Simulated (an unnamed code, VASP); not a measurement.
# Si (amorphous Si) in two plane-wave programs

One calculation is typed for both programs; each brings its own data sets. How far apart do they land? Of the first pair: The structure shown is the start of the unnamed-code relaxation below; VASP solves that cell, so the two are compared at the walk's first step.

Method: plane waves, with VASP 6.6.1 beside it; PBE, in the unnamed code.

### Step 1. Set-up

The cell holds 169 atoms: 169 Si. Its edges and angles: a = 14.920 Å, b = 14.924 Å, c = 14.767 Å, α = 89.8°, β = 89.6°, γ = 88.1°. As first built, before any earlier steps moved the atoms or strained the cell (in the runner's words): 169 atoms (169 Si) placed at random at 2.26 g/cm^3, melted at 2500 K for 20 ps at fixed volume with the modified Tersoff potential (Kumagai, Izumi, Hara and Sakai, Comput. Mater. Sci. 39, 457 (2007)). Quenched from 2500 K to 300 K at 20 K/ps and fixed volume, held 5 ps. The density is a measured one.

### Step 2. The unnamed code: relaxation, PBE

The unnamed code runs on its default PAW (the set named soft_2) files.

The two programs are compared at the cell with which this relaxation starts, whose forces are those of its first step.

File input.yaml:

```yaml
crystal:
  lattice:
    - [14.9183, 0.24178, 0.04682]
    - [0.24178, 14.92231, 0.0267]
    - [0.04682, 0.0267, 14.76652]
  atoms:
    - { symbol: Si, position: [0.94771, 0.86615, 0.33504] }
    - { symbol: Si, position: [0.31643, 0.97114, 0.30202] }
    - { symbol: Si, position: [0.15111, 0.48438, 0.68563] }
    - { symbol: Si, position: [0.72117, 0.79639, 0.49016] }
    - { symbol: Si, position: [0.43808, 0.63262, 0.84988] }
    - { symbol: Si, position: [0.49003, 0.39027, 0.92356] }
    - { symbol: Si, position: [0.60767, 0.01579, 0.47445] }
    - { symbol: Si, position: [0.52756, 0.45487, 0.37925] }
    - { symbol: Si, position: [0.25187, 0.8703, 0.64524] }
    - { symbol: Si, position: [0.19732, 0.264, 0.0388] }
    - { symbol: Si, position: [0.90762, 0.50795, 0.04856] }
    - { symbol: Si, position: [0.61834, 0.68692, 0.68893] }
    - { symbol: Si, position: [0.73747, 0.31241, 0.44951] }
    - { symbol: Si, position: [0.12876, 0.12572, 0.33281] }
    - { symbol: Si, position: [0.9422, 0.64988, 0.10112] }
    - { symbol: Si, position: [0.87412, 0.52744, 0.71106] }
    - { symbol: Si, position: [0.33362, 0.18486, 0.41697] }
    - { symbol: Si, position: [0.34658, 0.02941, 0.44259] }
    - { symbol: Si, position: [0.99164, 0.35355, 0.528] }
    - { symbol: Si, position: [0.47262, 0.74132, 0.95593] }
    - { symbol: Si, position: [0.90159, 0.47211, 0.30464] }
    - { symbol: Si, position: [0.56488, 0.99112, 0.87015] }
    - { symbol: Si, position: [0.77584, 0.43164, 0.88009] }
    - { symbol: Si, position: [0.64567, 0.58042, 0.00015] }
    - { symbol: Si, position: [0.75937, 0.51638, 0.33849] }
    - { symbol: Si, position: [0.93075, 0.49378, 0.56893] }
    - { symbol: Si, position: [0.37847, 0.24791, 0.71658] }
    - { symbol: Si, position: [0.84837, 0.68932, 0.88324] }
    - { symbol: Si, position: [0.13788, 0.88174, 0.45155] }
    - { symbol: Si, position: [0.18261, 0.17165, 0.84243] }
[... 133 atom lines left out ...]
    - { symbol: Si, position: [0.32146, 0.07314, 0.18516] }
    - { symbol: Si, position: [0.72336, 0.94395, 0.26075] }
    - { symbol: Si, position: [0.80086, 0.1669, 0.79398] }
    - { symbol: Si, position: [0.20749, 0.94517, 0.77807] }
    - { symbol: Si, position: [0.59335, 0.12385, 0.35961] }
    - { symbol: Si, position: [0.35893, 0.28201, 0.56343] }
kpoints:
  mp_grid: { grid: [1, 1, 1] }
hamiltonian:
  xc: pbe
scf:
  occupations: { method: gaussian, width: 0.025 }
output:
  forces: true
  eigenvalues: true
  stress: true
relax:
  f_tol: 0.05
  max_steps: 70
```

Command:

```bash
dft run input.yaml --threads 4 --pin off --max-ram 15872MiB --backend cpu --events-out ev --progress --plain --runs-dir out
```

Numbers of over 12 decimals in the logs are rounded to 6 here.

Output:

```text
Warning: output.stress: scf.convergence.dr2_threshold = 1e-7 eV (the SCF's general default) is looser than the 1.08e-8 eV advised for a printed stress (1e-10 eV for each atom of the cell: 169, of which 108 are counted). What an SCF threshold leaves in a stress goes as its square root, and in the free energy as the threshold itself, and one threshold admits the most on a small cell: [figures from the program's tests c [...]
Engine: dft, aarch64-unknown-linux-gnu
Pseudopotentials: kind: paw
Pseudopotential: Si, paw, valence charge 4, recommended cutoff 420 eV (normal), Si.paw
Functional definition: PBE
  parameter kappa = 0.804
  parameter beta = 0.066725
  exchange = pbe_x(kappa = kappa, mu = beta*pi^2/3)
  correlation = pbe_c(beta = beta)
Crystal: 169 atoms, lattice volume = 3286.350 Å³
Basis set: ecut = 420 eV, 64205 PW (Γ), exchange–correlation on 200×200×200 points (8 copies of the dense FFT grid, shifted against one another)
Bands: 507, of which v1, the nominal top of the filled ones, is band 338 counted from 1 (337 counted from 0)
Symmetry: 1 space group operations
Space group: P1 (ITA 1), of the structure as read, at distance tolerance 1.5e-4 Å
k-points: 1
Non-local potential: Si, projectors of the file, l = 0: 2, l = 1: 2, l = 2: 2
PAW form: soft (Blöchl's): semilocal exchange-correlation on the pseudo side does not see the compensation charge
PAW one-centre angular grid: Si, 110 points (default); XC on 64 Gauss nodes
Initial density: superposition of atomic densities (neutral atoms: chi_scale 0, normalization atom), corrected by the library's trained network
Initial wavefunctions: pseudopotential atomic-orbital guess
Functional: x = pbe(κ = 0.804, μ = 0.219515), c = pbe(β = 0.066725)
SCF iter   1: F=—  HF=-107407.648493 eV  |F-HF|=—  |Δ(HF+E_count)|=         —  Δρ=3.70e-3  dr2=1.89e0  ethr=1.77e-3  ⟨swp⟩=6.0  Hψ=2350  notcnv=0  defer=84
preconditioner: auto → Resta (q_TF=auto, 2.096 Å⁻¹)  ε∞=5.7  [insulator: Δε(μ)=0.174 eV  Ē_g=7.788 eV  σ=0.025 eV  W_gap=1.00  n_scr=488 (ndim 8)  ℏωp=16.8 eV  f_vac=0.005  D(μ)=0.00/eV (n_scr^D=0)  ε∞_Penn≈5.7]
SCF iter   2: F=—  HF=-107407.457464 eV  |F-HF|=—  |Δ(HF+E_count)|=   1.91e-1  Δρ=1.92e-3  dr2=3.04e-1  ethr=2.80e-4  ⟨swp⟩=2.0  Hψ=585  notcnv=0  defer=135
SCF iter   3: F=—  HF=-107407.424267 eV  |F-HF|=—  |Δ(HF+E_count)|=   3.32e-2  Δρ=4.73e-4  dr2=1.22e-2  ethr=4.50e-5  ⟨swp⟩=3.0  Hψ=668  notcnv=0  defer=161
SCF iter   4: F=—  HF=-107407.426628 eV  |F-HF|=—  |Δ(HF+E_count)|=   2.36e-3  Δρ=1.42e-4  dr2=2.20e-3  ethr=1.80e-6  ⟨swp⟩=3.0  Hψ=845  notcnv=0  defer=161
SCF iter   5: F=—  HF=-107407.427903 eV  |F-HF|=—  |Δ(HF+E_count)|=   1.27e-3  Δρ=5.43e-5  dr2=4.08e-4  ethr=3.26e-7  ⟨swp⟩=2.0  Hψ=526  notcnv=0  defer=161
SCF iter   6: F=—  HF=-107407.428207 eV  |F-HF|=—  |Δ(HF+E_count)|=   3.04e-4  Δρ=1.94e-5  dr2=5.77e-5  ethr=6.04e-8  ⟨swp⟩=2.0  Hψ=526  notcnv=0  defer=161
SCF iter   7: F=-107407.428257 eV  HF=-107407.428254 eV  |F-HF|=2.97e-6  |Δ(HF+E_count)|=   4.70e-5  Δρ=6.62e-6  dr2=5.78e-6  ethr=8.53e-9  ⟨swp⟩=19.0  Hψ=3016  notcnv=0
SCF 1 converged in 7 iterations: F = -107407.428257 eV  dr2 = 5.78e-6
  greatest PAW one-centre occupation: 0.690 electrons in one spin orbital (limit 2), on the Si atom at site 159 (counted from 0), in its partial waves of l = 0
relax step   1: F+E_penalty+E_count = -107407.42825678 eV  Δ(F+E_penalty+E_count) = +0.000e0 eV  max|allowed force component| = 4.550e-1 eV/Å  Δτ_max = 0.0000 Å  (7 SCF iters, dr2 threshold 6.25e-5 eV, accepted)
Initial density: handed on by an earlier stage of this run
Initial wavefunctions: those handed on with the density
iter 1 solved again at ethr=3.22e-5 eV; its pass at ethr=3.10e-3 eV (dr2=2.18e-1 eV) is discarded
SCF iter   1: F=—  HF=-107407.915793 eV  |F-HF|=—  |Δ(HF+E_count)|=         —  Δρ=2.36e-3  dr2=2.20e-1  ethr=3.22e-5  ⟨swp⟩=2.0  Hψ=1618  notcnv=0  defer=161
[...]
- { symbol: Si, position: [0.792478, 0.837972, 0.623124] }
    - { symbol: Si, position: [0.672450, 0.049673, 0.617457] }
    - { symbol: Si, position: [0.705397, 0.190696, 0.673228] }
    - { symbol: Si, position: [0.658598, 0.972901, 0.997470] }
    - { symbol: Si, position: [0.021528, 0.089805, 0.629408] }
    - { symbol: Si, position: [0.249989, 0.128564, 0.979816] }
    - { symbol: Si, position: [0.289050, 0.628093, 0.899579] }
    - { symbol: Si, position: [0.622255, 0.368770, 0.177687] }
    - { symbol: Si, position: [0.583866, 0.034209, 0.228528] }
    - { symbol: Si, position: [0.945458, 0.230513, 0.613751] }
    - { symbol: Si, position: [0.770147, 0.318353, 0.138934] }
    - { symbol: Si, position: [0.995271, 0.033847, 0.776219] }
    - { symbol: Si, position: [0.469803, 0.969892, 0.517091] }
    - { symbol: Si, position: [0.466265, 0.813089, 0.509608] }
    - { symbol: Si, position: [0.360375, 0.467557, 0.521584] }
    - { symbol: Si, position: [0.925979, 0.669663, 0.742603] }
    - { symbol: Si, position: [0.406267, 0.848298, 0.264184] }
    - { symbol: Si, position: [0.456267, 0.966024, 0.672935] }
    - { symbol: Si, position: [0.793159, 0.937205, 0.923353] }
    - { symbol: Si, position: [0.068287, 0.566562, 0.575977] }
    - { symbol: Si, position: [0.131374, 0.486219, 0.945724] }
    - { symbol: Si, position: [0.618440, 0.364925, 0.555491] }
    - { symbol: Si, position: [0.305151, 0.773585, 0.175861] }
    - { symbol: Si, position: [0.623608, 0.732608, 0.979973] }
[...]
- { symbol: Si, position: [0.766294, 0.842717, 0.147446] }
    - { symbol: Si, position: [0.801940, 0.542601, 0.484780] }
    - { symbol: Si, position: [0.323067, 0.074643, 0.184085] }
    - { symbol: Si, position: [0.723560, 0.948366, 0.256154] }
    - { symbol: Si, position: [0.799299, 0.168088, 0.795802] }
    - { symbol: Si, position: [0.204315, 0.943771, 0.778321] }
    - { symbol: Si, position: [0.590961, 0.127379, 0.361143] }
    - { symbol: Si, position: [0.356552, 0.278287, 0.562633] }
```

Wall time 4.8 min (4 threads of Arm Neoverse V1, shared host); peak memory 4.2 GiB.

The column dr2 measures how far the density is from self-consistency, as an energy; F and HF (Harris–Foulkes) agree once it is small.

### Step 3. VASP: single point, PBE, start cell, pair 1

The same cell, functional, mesh and smearing now go to VASP, with its own data sets.

Lines of VASP's logs that name or quote its potential files are left out.

File INCAR:

```
SYSTEM = Si
PREC = Accurate
ENCUT = 400
EDIFF = 1E-06
NELM = 120
ISMEAR = 0
SIGMA = 0.025
LREAL = Auto
ALGO = Normal
GGA = PE
NBANDS = 456
LORBIT = 11
LWAVE = .FALSE.
LCHARG = .FALSE.
ISIF = 2
LASPH = .TRUE.
GGA_COMPAT = .FALSE.
EFERMI = MIDGAP
```

File POSCAR:

```
Si
1.0
   14.9183000000      0.2417800000      0.0468200000
    0.2417800000     14.9223100000      0.0267000000
    0.0468200000      0.0267000000     14.7665200000
Si
169
Direct
    0.9477082686      0.8661472304      0.3350418493
    0.3164273167      0.9711385383      0.3020180431
    0.1511087386      0.4843793331      0.6856315612
    0.7211679597      0.7963880065      0.4901609422
    0.4380829633      0.6326224596      0.8498818907
    0.4900289591      0.3902721363      0.9235579255
    0.6076676904      0.0157891357      0.4744467504
    0.5275577670      0.4548706732      0.3792467486
    0.2518697738      0.8702992352      0.6452414291
    0.1973183335      0.2639977634      0.0387980929
    0.9076178103      0.5079481426      0.0485587070
    0.6183386329      0.6869180198      0.6889306806
    0.7374713697      0.3124108933      0.4495121545
    0.1287628067      0.1257165786      0.3328079123
    0.9422010348      0.6498789162      0.1011229715
    0.8741199024      0.5274431352      0.7110606273
    0.3336226261      0.1848576752      0.4169732671
    0.3465788270      0.0294114695      0.4425882261
    0.9916410267      0.3535473674      0.5280006157
    0.4726213414      0.7413199596      0.9559312977
    0.9015899829      0.4721105290      0.3046406469
    0.5648784866      0.9911193824      0.8701501438
    0.7758412877      0.4316368390      0.8800889043
    0.6456673680      0.5804186225      0.0001471353
    0.7593694824      0.5163786231      0.3384926856
    0.9307478687      0.4937823507      0.5689315015
    0.3784687673      0.2479080781      0.7165778360
    0.8483730537      0.6893167256      0.8832395457
    0.1378824164      0.8817405912      0.4515486297
    0.1826116385      0.1716527309      0.8424305114
[... 133 atom lines left out ...]
    0.3214606677      0.0731410497      0.1851618625
    0.7233574265      0.9439520216      0.2607472097
    0.8008601598      0.1669023575      0.7939817529
    0.2074932841      0.9451725552      0.7780674836
    0.5933530213      0.1238506287      0.3596116350
    0.3589306689      0.2820122505      0.5634276146
```

File KPOINTS:

```
Automatic mesh
0
Gamma
1 1 1
0 0 0
```

The projector-augmented-wave data sets are Si (PBE family, release 64).

Command:

```bash
export OMP_NUM_THREADS=3
mpirun -np 1 vasp_gam
```

Output:

```text
[banner, memory and clock lines left out]
running    1 mpi-ranks, on    1 nodes
[...]
Offloading initialized ...    1 GPUs detected
[...]
LDA part: xc-table for (Slater+PW92), standard interpolation
 POSCAR, INCAR and KPOINTS ok, starting setup
[...]
entering main loop
       N       E                     dE             d eps       ncg     rms          rms(c)
DAV:   1     0.295476777133E+04    0.29548E+04   -0.25397E+05   912   0.106E+03
DAV:   2    -0.519714307242E+03   -0.34745E+04   -0.32446E+04  1152   0.201E+02
DAV:   3    -0.880890212805E+03   -0.36118E+03   -0.35064E+03  1144   0.581E+01
DAV:   4    -0.892614086947E+03   -0.11724E+02   -0.11597E+02  1136   0.124E+01
[...]
DAV:  17    -0.872336615695E+03   -0.88102E-05   -0.74937E-06  1080   0.324E-03    0.374E-03
DAV:  18    -0.872336617978E+03   -0.22827E-05   -0.17247E-06   752   0.165E-03    0.157E-03
DAV:  19    -0.872336618767E+03   -0.78908E-06   -0.71103E-07   696   0.113E-03
   1 F= -.87233662E+03 E0= -.87233654E+03  d E =-.150580E-03
```

From OUTCAR (step 3):

```text
  FREE ENERGIE OF THE ION-ELECTRON SYSTEM (eV)
  ---------------------------------------------------
  free  energy   TOTEN  =      -872.3366187672 eV

  energy  without entropy=     -872.3364681874  energy(sigma->0) =     -872.33654348
```

The run ends at a pressure of 5.71 GPa, with forces up to 0.62 eV/Å.

### Step 4. Differences

Known differences besides the potentials themselves: the cutoff is 420 eV in the unnamed code and 400 eV in VASP (PREC = Accurate, projectors in real space). Total energies have different zeros and are not compared.

Forces on 8 of the 169 atoms, those with the largest forces and the largest differences (eV/Å; atoms numbered as in POSCAR):

| atom | unnamed code x, y, z | VASP x, y, z |
| --- | --- | --- |
| Si21 | 0.361, 0.040, 0.073 | 0.355, 0.041, 0.074 |
| Si50 | -0.162, -0.259, 0.214 | -0.159, -0.257, 0.212 |
| Si77 | -0.224, 0.102, 0.317 | -0.219, 0.101, 0.313 |
| Si100 | 0.293, 0.047, -0.455 | 0.287, 0.044, -0.445 |
| Si123 | 0.284, 0.238, 0.110 | 0.278, 0.235, 0.108 |
| Si142 | -0.299, -0.066, -0.132 | -0.291, -0.064, -0.128 |
| Si160 | -0.447, -0.438, -0.031 | -0.439, -0.431, -0.030 |
| Si161 | 0.272, -0.279, -0.158 | 0.267, -0.275, -0.155 |

The forces differ by 2.6 meV/Å r.m.s., which is 2.0 % of the r.m.s. force of 0.130 eV/Å (both taken over all components).

### Step 5. The unnamed code: relaxation, PBE

This run makes the geometry at which the two programs are then compared.

The structure compared here is the end of the unnamed-code relaxation.

This is the run of step 2 again, met here at its other cell.

### Step 6. VASP: single point, PBE, relaxed atoms in a fixed cell, pair 2

The same cell, functional, mesh and smearing now go to VASP, with its own data sets.

INCAR: that of step 3 with these lines changed.

```diff
@@ -2,3 +2,3 @@
 PREC = Accurate
-ENCUT = 400
+ENCUT = 500
 EDIFF = 1E-06
```

File POSCAR:

```
Si
1.0
   14.9183000000      0.2417800000      0.0468200000
    0.2417800000     14.9223100000      0.0267000000
    0.0468200000      0.0267000000     14.7665200000
Si
169
Direct
    0.9481200000      0.8653300000      0.3341100000
    0.3168500000      0.9717000000      0.3017300000
    0.1492200000      0.4791900000      0.6870900000
    0.7231600000      0.7982700000      0.4882900000
    0.4378500000      0.6321000000      0.8482100000
    0.4878700000      0.3917100000      0.9202300000
    0.6105600000      0.0177400000      0.4734300000
    0.5268500000      0.4544100000      0.3791800000
    0.2527000000      0.8692900000      0.6454700000
    0.1951300000      0.2618900000      0.0392700000
    0.9063100000      0.5077200000      0.0480600000
    0.6200400000      0.6857000000      0.6910100000
    0.7371300000      0.3128400000      0.4518000000
    0.1249200000      0.1238000000      0.3347500000
    0.9431000000      0.6489800000      0.1010700000
    0.8766200000      0.5293900000      0.7088500000
    0.3334700000      0.1874900000      0.4177000000
    0.3475800000      0.0316800000      0.4422800000
    0.9942200000      0.3520800000      0.5305200000
    0.4726700000      0.7435200000      0.9528600000
    0.9051400000      0.4740500000      0.3078400000
    0.5678200000      0.9937300000      0.8694000000
    0.7794100000      0.4297900000      0.8775900000
    0.6452600000      0.5777900000      0.9987800000
    0.7585200000      0.5174800000      0.3358600000
    0.9322600000      0.4938000000      0.5661200000
    0.3758300000      0.2484700000      0.7159900000
    0.8494100000      0.6907000000      0.8800700000
    0.1399700000      0.8806100000      0.4515200000
    0.1807400000      0.1728500000      0.8451100000
[... 133 atom lines left out ...]
    0.3230700000      0.0746400000      0.1840900000
    0.7235600000      0.9483700000      0.2561500000
    0.7993000000      0.1680900000      0.7958000000
    0.2043200000      0.9437700000      0.7783200000
    0.5909600000      0.1273800000      0.3611400000
    0.3565500000      0.2782900000      0.5626300000
```

KPOINTS is that of step 3.

Output:

```text
[... set-up lines as in an earlier step ...]
 entering main loop
       N       E                     dE             d eps       ncg     rms          rms(c)
DAV:   1     0.328773338959E+04    0.32877E+04   -0.29011E+05   912   0.128E+03
DAV:   2    -0.472463939355E+03   -0.37602E+04   -0.35189E+04  1152   0.216E+02
DAV:   3    -0.878451366631E+03   -0.40599E+03   -0.39332E+03  1144   0.621E+01
DAV:   4    -0.891951273118E+03   -0.13500E+02   -0.13353E+02  1128   0.132E+01
[...]
DAV:  18    -0.872930135725E+03   -0.24198E-05   -0.12105E-06   680   0.145E-03    0.204E-03
DAV:  19    -0.872930136789E+03   -0.10639E-05   -0.91427E-07   696   0.128E-03    0.651E-04
DAV:  20    -0.872930136768E+03    0.21461E-07   -0.20988E-07   576   0.595E-04
   1 F= -.87293014E+03 E0= -.87293013E+03  d E =-.138717E-04
```

Parts of OUTCAR (step 6):

```text
  FREE ENERGIE OF THE ION-ELECTRON SYSTEM (eV)
  ---------------------------------------------------
  free  energy   TOTEN  =      -872.9301367678 eV

  energy  without entropy=     -872.9301228961  energy(sigma->0) =     -872.93012983
```

The run ends at a pressure of 4.69 GPa, with forces up to 0.058 eV/Å.

### Step 7. Differences

What differs besides the data sets and the points named for the pairs above, as far as they apply: the cutoff is 420 eV in the unnamed code and 500 eV in VASP (PREC = Accurate, projectors in real space). Total energies have different zeros and are not compared.

Both answers:

```
              quantity  unnamed  VASP  difference
        pressure (GPa)    4.78   4.69       +0.08
gap on the k mesh (eV)   0.137  0.138      -0.001
```

The largest component of a force difference here is 9 meV/Å. A gap on the mesh is an upper bound, since the band edges may lie between its points.

### Step 8. What came out

```
r.m.s. force difference (single point, PBE, start cell, pair 1)                            : 2.6 meV/Å
difference in gap on the k mesh (single point, PBE, relaxed atoms in a fixed cell, pair 2) : -8.8e-4 eV
```

In words: The r.m.s. force difference is 2.6 meV/Å (single point, PBE, start cell, pair 1), within the 12 meV/Å picked in this series as the mark of a large difference. How closely two codes agree says nothing of how well the functional describes the real material.

[Lines on the potential files, build, host, timing and source positions are cut from VASP's logs without a mark.]

[Logs are printed without paths, hosts, clocks, repeated set-up lines and the standing remarks that a program may print on its own settings, such as how far it seeks lower states.]

[Hosts, paths, dates, database ids (printed as entryN), source tags and the programs' standing remarks are cut or masked in the printed files.]

[VASP runs that did not converge can be left out without a line of their own.]
